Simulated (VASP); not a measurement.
# Ti3Zn (Pm-3m) in VASP: a series of runs

The runs below take Ti3Zn through single point, with PBEsol.

Everything below comes from runs of VASP 6.6.1. Logs are shortened: lines on timing, memory, paths and dates and some standing lists are left out, and cuts for length are marked.

## (1) The cell of the first run

Symmetry: Pm-3m, No. 221, cubic system. The conventional cell has a = 3.936 Å, b = 3.936 Å, c = 3.936 Å, α = 90.00°, β = 90.00°, γ = 90.00°. Within 3.7 Å of Ti (site symmetry 4/mmm) lie 8 Ti at 2.78 Å and 4 Zn at 2.78 Å. Zn (site symmetry m-3m) has 12 Ti at 2.78 Å within 3.7 Å.

## (2) Single point, PBEsol

Contents of INCAR:

```
ALGO     = Normal         # electronic algorithm
EDIFF    = 1E-6           # SCF threshold, eV
ENCUT    = 520            # plane-wave cutoff, eV
GGA      = PS             # functional
ISIF     = 2              # what is computed and relaxed
ISMEAR   = -1             # smearing method
LASPH    = T              # aspherical terms in the spheres
LCHARG   = T              # write CHGCAR
LELF     = T              # ELF
LREAL    = F              # projectors in reciprocal space
LVHAR    = T            
LWAVE    = F              # write WAVECAR
NBANDS   = 32             # bands
NELM     = 80             # most SCF steps
PREC     = Accurate       # precision mode
SIGMA    = 0.1            # smearing width, eV
```

Contents of KPOINTS:

```
k-points
0
Gamma
  6 6 6
```

Contents of POSCAR:

```
Ti3Zn
1.0
    3.9358785960      0.0000000000      0.0000000000
    0.0000000000      3.9358785960      0.0000000000
    0.0000000000      0.0000000000      3.9358785960
Ti Zn
3 1
Direct
    0.0000000000      0.5000000000      0.5000000000
    0.5000000000      0.0000000000      0.5000000000
    0.5000000000      0.5000000000      0.0000000000
    0.0000000000      0.0000000000      0.0000000000
```

Potentials or basis: VASP PAW PBE potentials, release 64 (Ti_sv, Zn).

Launch:

```
cat potpaw_PBE.64/Ti_sv/POTCAR potpaw_PBE.64/Zn/POTCAR > POTCAR
mpirun -np 1 vasp_std > vasp.out
```

OUTCAR:

```text
EDIFF = 1E-6
   ENCUT = 520
   GGA = PS
   ISIF = 2
   ISMEAR = -1
   LASPH = T
   LREAL = F
   NELM = 80
   PREC = Accurate

 ion  position               nearest neighbor table
   1  0.000  0.500  0.500-   2 2.78   3 2.78   4 2.78   3 2.78   4 2.78   2 2.78   4 2.78   4 2.78
                             2 2.78   3 2.78   3 2.78   2 2.78
   2  0.500  0.000  0.500-   1 2.78   3 2.78   4 2.78   3 2.78   4 2.78   1 2.78   3 2.78   3 2.78
                             1 2.78   4 2.78   4 2.78   1 2.78
   3  0.500  0.500  0.000-   1 2.78   2 2.78   4 2.78   1 2.78   2 2.78   2 2.78   4 2.78   2 2.78
                             1 2.78   4 2.78   1 2.78   4 2.78
   4  0.000  0.000  0.000-   1 2.78   2 2.78   3 2.78   1 2.78   2 2.78   1 2.78   3 2.78   1 2.78
                             2 2.78   3 2.78   2 2.78   3 2.78

  LATTYP: Found a simple cubic cell.
 ALAT       =     3.9358785960

  Lattice vectors:

 A1 = (   3.9358785960,   0.0000000000,   0.0000000000)
 A2 = (   0.0000000000,   3.9358785960,   0.0000000000)
 A3 = (   0.0000000000,   0.0000000000,   3.9358785960)

Analysis of symmetry for initial positions (statically):
=====================================================================
 Subroutine PRICEL returns:
 Original cell was already a primitive cell.

 Routine SETGRP: Setting up the symmetry group for a
 simple cubic supercell.

 Subroutine GETGRP returns: Found 48 space group operations
 (whereof 48 operations were pure point group operations)
 out of a pool of 48 trial point group operations.

The static configuration has the point symmetry O_h .

Analysis of symmetry for dynamics (positions and initial velocities):
=====================================================================
 Subroutine PRICEL returns:
 Original cell was already a primitive cell.

 Routine SETGRP: Setting up the symmetry group for a
 simple cubic supercell.

 Subroutine GETGRP returns: Found 48 space group operations
 (whereof 48 operations were pure point group operations)
 out of a pool of 48 trial point group operations.

The dynamic configuration has the point symmetry O_h .

 Subroutine INISYM returns: Found 48 space group operations
 (whereof 48 operations are pure point group operations),
 and found     1 'primitive' translations

----------------------------------------------------------------------------------------

                                     Primitive cell

  volume of cell :      60.9712

  direct lattice vectors                    reciprocal lattice vectors
     3.935878596  0.000000000  0.000000000     0.254072877  0.000000000  0.000000000
     0.000000000  3.935878596  0.000000000     0.000000000  0.254072877  0.000000000
     0.000000000  0.000000000  3.935878596     0.000000000  0.000000000  0.254072877

  length of vectors
     3.935878596  3.935878596  3.935878596     0.254072877  0.254072877  0.254072877

  position of ions in fractional coordinates (direct lattice)
     0.000000000  0.500000000  0.500000000
     0.500000000  0.000000000  0.500000000
     0.500000000  0.500000000  0.000000000
     0.000000000  0.000000000  0.000000000

  ion indices of the primitive-cell ions
   primitive index   ion index
                 1           1
                 2           2
                 3           3
                 4           4

----------------------------------------------------------------------------------------

 KPOINTS: k-points

Automatic generation of k-mesh.
 Grid dimensions read from file:
 generate k-points for:    6    6    6

 Generating k-lattice:

  Cartesian coordinates                     Fractional coordinates (reciprocal lattice)
     0.042345480  0.000000000  0.000000000     0.166666667  0.000000000  0.000000000
     0.000000000  0.042345480  0.000000000     0.000000000  0.166666667  0.000000000
     0.000000000  0.000000000  0.042345480     0.000000000  0.000000000  0.166666667

  Length of vectors
     0.042345480  0.042345480  0.042345480

  Shift w.r.t. Gamma in fractional coordinates (k-lattice)
     0.000000000  0.000000000  0.000000000

 Subroutine IBZKPT returns following result:
 ===========================================

 Found     20 irreducible k-points:

 Following reciprocal coordinates:
            Coordinates               Weight
  0.000000  0.000000  0.000000      1.000000
  0.166667  0.000000  0.000000      6.000000
  0.333333  0.000000  0.000000      6.000000
  0.500000  0.000000  0.000000      3.000000
  0.166667  0.166667  0.000000     12.000000
  0.333333  0.166667  0.000000     24.000000
[... 12 lines left out ...]
  0.500000  0.500000  0.333333      6.000000
  0.500000  0.500000  0.500000      1.000000
   k-points           NKPTS =     20   k-points in BZ     NKDIM =     20   number of bands    NBANDS=     32
   number of dos      NEDOS =    301   number of ions     NIONS =      4
   total plane-waves  NPLWV =  27000
   dimension x,y,z NGX =    30 NGY =   30 NGZ =   30
   dimension x,y,z NGXF=    60 NGYF=   60 NGZF=   60
   ions per type =               3   1
   NGX,Y,Z   is equivalent  to a cutoff of  12.67, 12.67, 12.67 a.u.
   NGXF,Y,Z  is equivalent  to a cutoff of  25.34, 25.34, 25.34 a.u.
 SYSTEM =  unknown system
   PREC   = accura    normal or accurate (medium, high low for compatibility)
   ISTART =      0    job   : 0-new  1-cont  2-samecut
   ICHARG =      2    charge: 1-file 2-atom 10-const
   ISPIN  =      1    spin polarized calculation?
   LNONCOLLINEAR =      F non collinear calculations
   LSORBIT =      F    spin-orbit coupling
   LASPH  =      T    aspherical Exc in radial PAW
   ENCUT  =  520.0 eV  38.22 Ry    6.18 a.u.   7.32  7.32  7.32*2*pi/ulx,y,z
   NELM   =     80;   NELMIN=  2; NELMDL= -5     # of ELM steps
   EDIFF  = 0.1E-05   stopping-criterion for ELM
   LREAL  =      F    real-space projection
   EDIFFG = 0.1E-04   stopping-criterion for IOM
   NSW    =      0    number of steps for IOM
   IBRION =     -1    ionic relax: 0-MD 1-quasi-New 2-CG
   NFREE  =      0    steps in history (QN), initial steepest desc. (CG)
   ISIF   =      2    stress and relaxation
   ISYM   =      2    0-nonsym 1-usesym 2-fastsym
   POTIM  = 0.5000    time-step for ionic-motion
   TEBEG  =    0.0;   TEEND  =   0.0 temperature during run
   PSTRESS=    0.0 pullay stress
   NELECT =      48.0000    total number of electrons
   NUPDOWN=      -1.0000    fix difference up-down
   EMIN   =  10.00;   EMAX   =-10.00  energy-range for DOS
   EFERMI =   0.00;   METHOD = LEGACY
   ISMEAR =    -1;   SIGMA  =   0.10  broadening in eV -4-tet -1-fermi 0-gaus
   EFERMI_NEDOS =   21; number of points for ismear=-14 and -15
   IALGO  =     38    algorithm
   IMIX   =      4    mixing-type and parameters
     AMIX     =   0.40;   BMIX     =  1.00
     AMIX_MAG =   1.60;   BMIX_MAG =  1.00
  volume/ion in A,a.u.               =      15.24       102.86
  Fermi-wavevector in a.u.,A,eV,Ry     =   1.511635  2.856576 31.089854  2.285040
  Thomas-Fermi vector in A             =   2.621666
   LORBIT       =      0    0 simple, 1 ext, 2 COOP (PROOUT), +10 PAW based schemes
   GGA     = PS    functional components
   LHFCALC =     F    Hartree Fock is set to
   AEXX    =    0.0000 exact exchange contribution
   IVDW    =     0    specifies the selected vdW correction
   LEPSILON=     F    determine dielectric tensor
   LRPA    =     F    only Hartree local field effects (RPA)
 non-spin polarized calculation
  energy-cutoff  :      520.00
  volume of cell :       60.97
 maximum number of plane-waves:      1662
 NGX is ok and might be reduce to    30
   NGX = 15   NGY = 15   NGZ = 15

 number of electron      47.9999985 magnetization

 Free energy of the ion-electron system (eV)
  ---------------------------------------------------
  ext. energy  EPLUGINS =         0.00000000
  ---------------------------------------------------
  free energy    TOTEN  =       -27.18658421 eV

  energy without entropy =      -27.04524592  energy(sigma->0) =      -27.11591506

 E-fermi :   7.6720     XC(G=0): -12.1438

 val. band max:        7.6624208437   @ k =   0.5000   0.3333   0.1667
 cond. band min:       7.6806624806   @ k =   0.5000   0.3333   0.0000
 fundamental gap:      0.0182416369
 Fermi energy:         7.6719769313

 k-point     1 :       0.0000    0.0000    0.0000
  band No.  band energies     occupation
      1     -48.6117      2.00000
      2     -48.4050      2.00000
      3     -48.4050      2.00000
      4     -25.2117      2.00000
      5     -25.2117      2.00000
      6     -25.2117      2.00000
[... 24 lines left out ...]
     31      11.0883      0.00000
     32      11.0883      0.00000

 k-point     2 :       0.1667    0.0000    0.0000
  band No.  band energies     occupation
      1     -48.5995      2.00000
      2     -48.4172      2.00000
      3     -48.4048      2.00000
      4     -25.1861      2.00000
      5     -25.1861      2.00000
      6     -25.1739      2.00000
[... 24 lines left out ...]
     31      10.8062      0.00000
     32      11.0786      0.00000

 k-point     3 :       0.3333    0.0000    0.0000
  band No.  band energies     occupation
      1     -48.5680      2.00000
      2     -48.4487      2.00000
      3     -48.4044      2.00000
      4     -25.1235      2.00000
      5     -25.1235      2.00000
      6     -25.0696      2.00000
[... 24 lines left out ...]
     31      10.2474      0.00000
     32      10.6862      0.00000

 k-point     4 :       0.5000    0.0000    0.0000
  band No.  band energies     occupation
      1     -48.5427      2.00000
      2     -48.4739      2.00000
      3     -48.4042      2.00000
      4     -25.0810      2.00000
      5     -25.0810      2.00000
      6     -24.9658      2.00000
[... 24 lines left out ...]
     31       9.9152      0.00000
     32      10.1639      0.00000

 k-point     5 :       0.1667    0.1667    0.0000
  band No.  band energies     occupation
      1     -48.5880      2.00000
      2     -48.4221      2.00000
      3     -48.4112      2.00000
      4     -25.2023      2.00000
      5     -25.1600      2.00000
      6     -25.1053      2.00000
[... 444 lines left out ...]
     31      10.4565      0.00000
     32      10.4569      0.00000

 k-point    18 :       0.5000    0.3333    0.3333
  band No.  band energies     occupation
      1     -48.4898      2.00000
      2     -48.4725      2.00000
      3     -48.4552      2.00000
      4     -25.3178      2.00000
      5     -25.1593      2.00000
      6     -25.1418      2.00000
[... 24 lines left out ...]
     31      10.4303      0.00000
     32      10.4945      0.00000

 k-point    19 :       0.5000    0.5000    0.3333
  band No.  band energies     occupation
      1     -48.4723      2.00000
      2     -48.4722      2.00000
      3     -48.4722      2.00000
      4     -25.3566      2.00000
      5     -25.1911      2.00000
      6     -25.1494      2.00000
[... 24 lines left out ...]
     31      10.1588      0.00000
     32      10.5121      0.00000

 k-point    20 :       0.5000    0.5000    0.5000
  band No.  band energies     occupation
      1     -48.4720      2.00000
      2     -48.4720      2.00000
      3     -48.4720      2.00000
      4     -25.4081      2.00000
      5     -25.1899      2.00000
      6     -25.1899      2.00000
[... 24 lines left out ...]
     31       9.8383      0.00000
     32      10.4513      0.00000

------------------------ aborting loop because EDIFF is reached ----------------------------------------

  FORCE on cell =-STRESS in cart. coord.  units (eV):
  Direction    XX          YY          ZZ          XY          YZ          ZX
  --------------------------------------------------------------------------------------
  -------------------------------------------------------------------------------------
  Total        0.9489393      0.9489393      0.9489393      0.0000000      0.0000000      0.0000000
  in kB       24.9358372     24.9358372     24.9358372      0.0000000      0.0000000      0.0000000
  external PRESSURE =      24.9358372 kB  Pullay stress =       0.0000000 kB

 VOLUME and BASIS-vectors are now :
 -----------------------------------------------------------------------------
  energy-cutoff  :      520.00
  volume of cell :       60.97
      direct lattice vectors                 reciprocal lattice vectors
     3.935878596  0.000000000  0.000000000     0.254072877  0.000000000  0.000000000
     0.000000000  3.935878596  0.000000000     0.000000000  0.254072877  0.000000000
     0.000000000  0.000000000  3.935878596     0.000000000  0.000000000  0.254072877

 POSITION                                       TOTAL-FORCE (eV/Angst)
 -----------------------------------------------------------------------------------
      0.00000      1.96794      1.96794         0.000000      0.000000      0.000000
      1.96794      0.00000      1.96794         0.000000      0.000000      0.000000
      1.96794      1.96794      0.00000         0.000000      0.000000      0.000000
      0.00000      0.00000      0.00000         0.000000      0.000000      0.000000
 -----------------------------------------------------------------------------------
    total drift:                                0.000000      0.000000     -0.000000

  FREE ENERGIE OF THE ION-ELECTRON SYSTEM (eV)
  ---------------------------------------------------
  free  energy   TOTEN  =       -27.1865842091 eV

  energy  without entropy=      -27.0452459174  energy(sigma->0) =      -27.11591506
```

Wall time 50 s (1 thread of AMD EPYC 7R43 (Zen 3), shared host); peak memory 0.14 GiB.

Results:

```yaml
Free_energy: -27.1866 eV
Pressure: 2.5 GPa
Band_gap_on_the_k_mesh: zero (bands 24 and 25 overlap by 0.37 eV)
```

Caveat: the PAW data sets were made with another functional, which shifts forces and pressure a little.

## (3) Single point, PBEsol

This run uses another cell than the first one, of 15.72 Å³/atom.

Contents of INCAR:

```
SYSTEM = Ti3Zn
  ALGO = Normal
  EDIFF = 1E-6
  ENCUT = 520
  GGA = PS
  ISIF = 2
  ISMEAR = -1
  LASPH = .True.
  LCHARG = .True.
  LELF = .True.
  LREAL = .False.
  LVHAR = .True.
  LWAVE = .False.
  NBANDS = 32
  NELM = 80
  PREC = Accurate
  SIGMA = 0.1
```

Contents of KPOINTS:

```
k-points
0
Gamma
  6 6 6
  0 0 0
```

Contents of POSCAR:

```
Ti3Zn
1.0
    3.9768802822      0.0000000000      0.0000000000
    0.0000000000      3.9768802822      0.0000000000
    0.0000000000      0.0000000000      3.9768802822
Ti Zn
3 1
Direct
    0.0000000000      0.5000000000      0.5000000000
    0.5000000000      0.0000000000      0.5000000000
    0.5000000000      0.5000000000      0.0000000000
    0.0000000000      0.0000000000      0.0000000000
```

Potentials or basis: VASP PAW PBE potentials, release 64 (Ti_sv, Zn).

Launch:

```
cat potpaw_PBE.64/Ti_sv/POTCAR potpaw_PBE.64/Zn/POTCAR > POTCAR
mpirun -np 1 vasp_std > vasp.out
```

OUTCAR:

```text
SYSTEM = Ti3Zn
   EDIFF = 1E-6
   ENCUT = 520
   GGA = PS
   ISIF = 2
   ISMEAR = -1
   LASPH = .True.
   LREAL = .False.
   NELM = 80
   PREC = Accurate

 ion  position               nearest neighbor table
   1  0.000  0.500  0.500-   2 2.81   3 2.81   4 2.81   3 2.81   4 2.81   2 2.81   4 2.81   4 2.81
                             2 2.81   3 2.81   3 2.81   2 2.81
   2  0.500  0.000  0.500-   1 2.81   3 2.81   4 2.81   3 2.81   4 2.81   1 2.81   3 2.81   3 2.81
                             1 2.81   4 2.81   4 2.81   1 2.81
[... 897 lines left out ...]
  Direction    XX          YY          ZZ          XY          YZ          ZX
  --------------------------------------------------------------------------------------
  -------------------------------------------------------------------------------------
  Total       -0.5074853     -0.5074853     -0.5074853     -0.0000000      0.0000000     -0.0000000
  in kB      -12.9272607    -12.9272607    -12.9272607     -0.0000000      0.0000000     -0.0000000
  external PRESSURE =     -12.9272607 kB  Pullay stress =       0.0000000 kB

 VOLUME and BASIS-vectors are now :
 -----------------------------------------------------------------------------
  energy-cutoff  :      520.00
  volume of cell :       62.90
      direct lattice vectors                 reciprocal lattice vectors
     3.976880282  0.000000000  0.000000000     0.251453383  0.000000000  0.000000000
     0.000000000  3.976880282  0.000000000     0.000000000  0.251453383  0.000000000
     0.000000000  0.000000000  3.976880282     0.000000000  0.000000000  0.251453383

 POSITION                                       TOTAL-FORCE (eV/Angst)
 -----------------------------------------------------------------------------------
      0.00000      1.98844      1.98844         0.000000      0.000000      0.000000
      1.98844      0.00000      1.98844         0.000000      0.000000      0.000000
      1.98844      1.98844      0.00000         0.000000      0.000000      0.000000
      0.00000      0.00000      0.00000         0.000000      0.000000      0.000000
 -----------------------------------------------------------------------------------
    total drift:                                0.000000      0.000000     -0.000000

  FREE ENERGIE OF THE ION-ELECTRON SYSTEM (eV)
  ---------------------------------------------------
  free  energy   TOTEN  =       -27.1938199062 eV

  energy  without entropy=      -27.0463916126  energy(sigma->0) =      -27.12010576
```

stdout:

```text
POSCAR found type information on POSCAR TiZn
 POSCAR found :  2 types and       4 ions
 scaLAPACK will be used
 -----------------------------------------------------------------------------
|                                                                             |
|                                                                             |
|     You enforced a specific xc type in the INCAR file but a different       |
|     I HOPE YOU KNOW WHAT YOU ARE DOING!                                     |
|                                                                             |
 -----------------------------------------------------------------------------

 LDA part: xc-table for (Slater+PW92), standard interpolation
 POSCAR, INCAR and KPOINTS ok, starting setup
 FFT: planning ... GRIDC
 FFT: planning ... GRID_SOFT
 FFT: planning ... GRID
 WAVECAR not read
 entering main loop
```

Run time: 48 s. Hardware: 1 thread of AMD EPYC 7R43 (Zen 3), shared host; peak memory 0.14 GiB.

What came out:

```yaml
Free_energy: -27.1938 eV
Pressure: -1.3 GPa
Band_gap_on_the_k_mesh: zero (bands 24 and 25 overlap by 0.34 eV)
```

Caveat: the PAW data sets were made with another functional, which shifts forces and pressure a little.

(Part 1 of 2 ends here.)
